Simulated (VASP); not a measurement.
# SrC2 (I4/mmm) in VASP: a series of runs

Aim: see how the results for SrC2 move with the level of theory and the settings. Levels: r2SCAN, LDA. Tasks: G0W0 quasiparticle levels.

All numbers are computed with VASP 6.6.1; they aren't measurements. Logs are shortened: lines on timing, memory, paths and dates and some standing lists are left out, and cuts for length are marked.

### Step 1. The cell of the first run

Symmetry: I4/mmm, No. 139, tetragonal system. The conventional cell has a = 4.101 Å, b = 4.101 Å, c = 6.806 Å, α = 90.00°, β = 90.00°, γ = 90.00°. Sr (site symmetry 4/mmm) has 10 C at 2.78 to 2.97 Å within 3.7 Å. Within 1.7 Å of C (site symmetry 4mm) lie 1 C at 1.25 Å.

### Step 2. G0W0 quasiparticle levels, r2SCAN

Input file POSCAR:

```
SrC2
1.0
   -2.0504760566      2.0504760566      3.4029309370
    2.0504760566     -2.0504760566      3.4029309370
    2.0504760566      2.0504760566     -3.4029309370
Sr C
1 2
Direct
    0.0000000000      0.0000000000      0.0000000000
    0.4079583395      0.4079583395      0.0000000000
    0.5920416605      0.5920416605      0.0000000000
```

Input file INCAR.step1:

```
PREC = Accurate ; ENCUT = 500
EDIFF = 1E-8 ; ISMEAR = 0
SIGMA = 0.01 ; LREAL = F
LASPH = T ; NELM = 80
ALGO = Normal ; LWAVE = T
LCHARG = F ; METAGGA = R2SCAN
LMIXTAU = T
```

Input file INCAR.step2:

```
PREC = Accurate ; ENCUT = 500
EDIFF = 1E-8 ; ISMEAR = 0
SIGMA = 0.01 ; LREAL = F
LASPH = T ; NELM = 1
ALGO = Exact ; LWAVE = T
LCHARG = F ; METAGGA = R2SCAN
LMIXTAU = T ; NBANDS = 224
LOPTICS = T ; ISTART = 1
```

Input file INCAR.step3:

```
PREC = Accurate ; ENCUT = 500
EDIFF = 1E-8 ; ISMEAR = 0
SIGMA = 0.01 ; LREAL = F
LASPH = T ; ALGO = EVGW0
LWAVE = F ; LCHARG = F
METAGGA = R2SCAN ; LMIXTAU = T
NELMGW = 1 ; NBANDS = 224
ENCUTGW = 140.0 ; NOMEGA = 96
PRECFOCK = Fast ; ISTART = 1
NBANDSGW = 17 ; OMEGAMAX = 20
```

Input file KPOINTS:

```
Automatic mesh
0
Gamma
  4 4 4
```

Potentials or basis: VASP PAW PBE potentials, release 64 (Sr_sv_GW, C_GW).

The run is started by

```
> cat potpaw_PBE.64/Sr_sv_GW/POTCAR potpaw_PBE.64/C_GW/POTCAR > POTCAR
> cp INCAR.step1 INCAR
> mpirun -np 1 vasp_std > vasp.out
> cp INCAR.step2 INCAR
> mpirun -np 1 vasp_std > vasp.out
> cp INCAR.step3 INCAR
> mpirun -np 1 vasp_std > vasp.out
```

OUTCAR:

```text
PREC = Accurate
   ENCUT = 500
   EDIFF = 1E-8
   ISMEAR = 0
   LREAL = F
   LASPH = T
   METAGGA = R2SCAN
   NELMGW = 1
   ENCUTGW = 140.0
   PRECFOCK = Fast
   ISTART = 1

 ion  position               nearest neighbor table
   1  0.000  0.000  0.000-   2 2.78   3 2.78
   2  0.408  0.408  0.000-   3 1.25   1 2.78
   3  0.592  0.592  0.000-   2 1.25   1 2.78

  LATTYP: Found a body centered tetragonal cell.
 ALAT       =     4.1009521132
 C/A-ratio  =     1.6595809183

  Lattice vectors:

 A1 = (  -2.0504760566,   2.0504760566,   3.4029309370)
 A2 = (   2.0504760566,  -2.0504760566,   3.4029309370)
 A3 = (   2.0504760566,   2.0504760566,  -3.4029309370)

Analysis of symmetry for initial positions (statically):
=====================================================================
 Subroutine PRICEL returns:
 Original cell was already a primitive cell.

 Routine SETGRP: Setting up the symmetry group for a
 body centered tetragonal supercell.

 Subroutine GETGRP returns: Found 16 space group operations
 (whereof 16 operations were pure point group operations)
 out of a pool of 16 trial point group operations.

The static configuration has the point symmetry D_4h.

Analysis of symmetry for dynamics (positions and initial velocities):
=====================================================================
 Subroutine PRICEL returns:
 Original cell was already a primitive cell.

 Routine SETGRP: Setting up the symmetry group for a
 body centered tetragonal supercell.

 Subroutine GETGRP returns: Found 16 space group operations
 (whereof 16 operations were pure point group operations)
 out of a pool of 16 trial point group operations.

The dynamic configuration has the point symmetry D_4h.

 Subroutine INISYM returns: Found 16 space group operations
 (whereof 16 operations are pure point group operations),
 and found     1 'primitive' translations

----------------------------------------------------------------------------------------

[... 55 lines left out ...]
  0.500000  0.250000  0.000000     16.000000
 -0.250000  0.250000  0.000000      4.000000
  0.500000  0.500000 -0.000000      2.000000
  0.250000  0.250000  0.250000      2.000000
 -0.250000  0.250000  0.250000      4.000000
  0.500000  0.500000  0.250000      4.000000
 -0.250000  0.500000  0.250000      8.000000
 -0.250000 -0.250000  0.250000      2.000000
  0.500000  0.500000  0.500000      1.000000
   k-points           NKPTS =     13   k-points in BZ     NKDIM =     64   number of bands    NBANDS=    224
   number of dos      NEDOS =    301   number of ions     NIONS =      3
   total plane-waves  NPLWV =  46656
   dimension x,y,z NGX =    36 NGY =   36 NGZ =   36
   dimension x,y,z NGXF=    72 NGYF=   72 NGZF=   72
   ions per type =               1   2
   NGX,Y,Z   is equivalent  to a cutoff of  13.39, 13.39, 13.39 a.u.
   NGXF,Y,Z  is equivalent  to a cutoff of  26.77, 26.77, 26.77 a.u.
 SYSTEM =  unknown system
   PREC   = accura    normal or accurate (medium, high low for compatibility)
   ISTART =      1    job   : 0-new  1-cont  2-samecut
   ICHARG =      0    charge: 1-file 2-atom 10-const
   ISPIN  =      1    spin polarized calculation?
   LNONCOLLINEAR =      F non collinear calculations
   LSORBIT =      F    spin-orbit coupling
   LASPH  =      T    aspherical Exc in radial PAW
   ENCUT  =  500.0 eV  36.75 Ry    6.06 a.u.   8.15  8.15  8.15*2*pi/ulx,y,z
   NELM   =     60;   NELMIN=  2; NELMDL=  0     # of ELM steps
   EDIFF  = 0.1E-07   stopping-criterion for ELM
   LREAL  =      F    real-space projection
   EDIFFG = 0.1E-06   stopping-criterion for IOM
   NSW    =      0    number of steps for IOM
   IBRION =     -1    ionic relax: 0-MD 1-quasi-New 2-CG
   NFREE  =      0    steps in history (QN), initial steepest desc. (CG)
   ISIF   =      0    stress and relaxation
   ISYM   =      3    0-nonsym 1-usesym 2-fastsym
   POTIM  = 0.5000    time-step for ionic-motion
   TEBEG  =    0.0;   TEEND  =   0.0 temperature during run
   PSTRESS=    0.0 pullay stress
   NELECT =      18.0000    total number of electrons
   NUPDOWN=      -1.0000    fix difference up-down
   EMIN   =  10.00;   EMAX   =-10.00  energy-range for DOS
   EFERMI =   0.00;   METHOD = LEGACY
   ISMEAR =     0;   SIGMA  =   0.01  broadening in eV -4-tet -1-fermi 0-gaus
   EFERMI_NEDOS =   21; number of points for ismear=-14 and -15
   IALGO  =     38    algorithm
   IMIX   =      4    mixing-type and parameters
     AMIX     =   0.40;   BMIX     =  1.00
     AMIX_MAG =   1.60;   BMIX_MAG =  1.00
  volume/ion in A,a.u.               =      19.08       128.74
  Fermi-wavevector in a.u.,A,eV,Ry     =   1.113332  2.103893 16.864542  1.239509
  Thomas-Fermi vector in A             =   2.249916
   LORBIT       =      0    0 simple, 1 ext, 2 COOP (PROOUT), +10 PAW based schemes
   METAGGA = R2SCAN    functional components
   LHFCALC =     T    Hartree Fock is set to
   PRECFOCK=fast      Normal, Fast or Accurate (Low or Medium for compatibility)
   ENCUT4O =  -1.0   cutoff for four orbital integrals eV
   NKREDX  =     1    reduce k-point grid by
   NKREDY  =     1    reduce k-point grid by
   NKREDZ  =     1    reduce k-point grid by
   AEXX    =    1.0000 exact exchange contribution
   HFSCREEN=    0.0000 screening length (either q_TF or 0.3 A-1)
   HFSCREENC=   0.0000 screening length for correlation (either q_TF or 0.3 A-1)
   ENCUTFOCK=  -1.0 apply spherical cutoff to Coloumb kernel
   IVDW    =     0    specifies the selected vdW correction
   LEPSILON=     F    determine dielectric tensor
   LRPA    =     F    only Hartree local field effects (RPA)
   LRPAFORCE           =     F    calculate RPA forces
   ENCUTGW             = 140.0    cutoff for response function in eV
   ENCUTGWSOFT         = 112.0    soft cutoff for Coulomb kernel in GW response function in eV
   ENCUTLF             =  -1.0    cutoff for local field effects
   NELMGW              =     1    number of iterations in solving QP/BSE equation
   NELMHF              =     1    number of iterations in the inner HF iteration
   NKREDLFX            =     1    NKREDLFY  =   1   NKREDLFZ  =   1
 non-spin polarized calculation
 Gauss-broadening in eV      SIGMA  =   0.01
  energy-cutoff  :      500.00
  volume of cell :       57.23
 maximum number of plane-waves:      1484
 NGX is ok and might be reduce to    36
  NGX = 20; NGY = 20; NGZ = 20
   NGX = 17   NGY = 17   NGZ = 17
 maximum number of plane-waves:       222

 QP shifts <psi_nk| G(iteration)W_0 |psi_nk>: iteration 1
 for sc-GW calculations column KS-energies equals QP-energies in previous step
 and V_xc(KS)=  KS-energies - (<T + V_ion + V_H > + <T+V_H+V_ion>^1  + <V_x>^1)

 k-point   1 :       0.0000    0.0000    0.0000
  band No.  KS-energies  QP-energies   sigma(KS)   V_xc(KS)     V^pw_x(r,r')   Z            occupation Imag(sigma)

      1     -32.9485     -33.7644     -19.9957     -18.7302     -28.9555       0.6448       2.0000       0.6345
      2     -14.3015     -16.3345     -19.8480     -17.2973     -23.1131       0.7970       2.0000       0.1198
      3     -14.3015     -16.3345     -19.8480     -17.2973     -23.1131       0.7970       2.0000       0.1198
      4     -14.1851     -16.2428     -19.8386     -17.2873     -23.1406       0.8065       2.0000       0.1375
      5     -11.8471     -12.8773     -17.8610     -16.6461     -24.6056       0.8479       2.0000       1.5830
      6      -1.2822      -2.0816     -15.4384     -14.3213     -18.5842       0.7156       2.0000       0.0983
[... 248 lines left out ...]
      3     -14.3497     -16.3786     -19.7870     -17.2293     -23.0682       0.7933       2.0000       0.1289
      4     -14.3497     -16.3786     -19.7870     -17.2293     -23.0682       0.7933       2.0000       0.1289
      5     -11.7081     -12.7671     -18.0645     -16.8717     -24.7880       0.8878       2.0000       1.5314
      6      -2.5899      -3.4664     -14.6714     -13.4308     -18.2356       0.7065       2.0000       0.1673
[... 9 lines left out ...]
     16      10.4182      11.7306      -9.9751     -11.6283      -5.5051       0.7939       0.0000      -0.1062
     17      11.9215      12.1136      -8.4787      -8.7220      -3.9500       0.7897       0.0000      -0.2390
```

OUTCAR.step2:

```text
PREC = Accurate
   ENCUT = 500
   EDIFF = 1E-8
   ISMEAR = 0
   LREAL = F
[... 859 lines left out ...]
     0.00000     3.33397     3.33397     4.50765     0.00000     0.00000    -0.00000
     2.13326     3.51549     3.51549     5.13279     0.00000     0.00000    -0.00000
     4.26652     4.32718     4.32718     5.01318     0.00000     0.00000    -0.00000
     6.39978     5.39966     5.39966     1.43986    -0.00000     0.00000     0.00000
     8.53303     1.14454     1.14454     0.45542    -0.00000    -0.00000    -0.00000
    10.66629    -0.15252    -0.15252    -0.39809    -0.00000    -0.00000     0.00000
[... 92 lines left out ...]
   209.05936     0.98958     0.98958     0.98952     0.00000    -0.00000     0.00000
   211.19261     0.98980     0.98980     0.98973     0.00000    -0.00000     0.00000
```

It took 8 min on 1 thread of Intel Xeon 6975P-C (Granite Rapids), shared host; peak memory 0.87 GiB.

Results:

* Quasiparticle gap: 3.77 eV
* Least direct quasiparticle gap: 4.63 eV
* Band gap of the starting levels on the mesh: 2.04 eV
* Least direct gap of the starting levels on the mesh: 2.81 eV

Caveat: the k points lie up to 0.45 Å⁻¹ apart; bands, screening cutoff and mesh are small and nothing is extrapolated, so the quasiparticle values aren't converged.

(Part 1 of 2 ends here.)
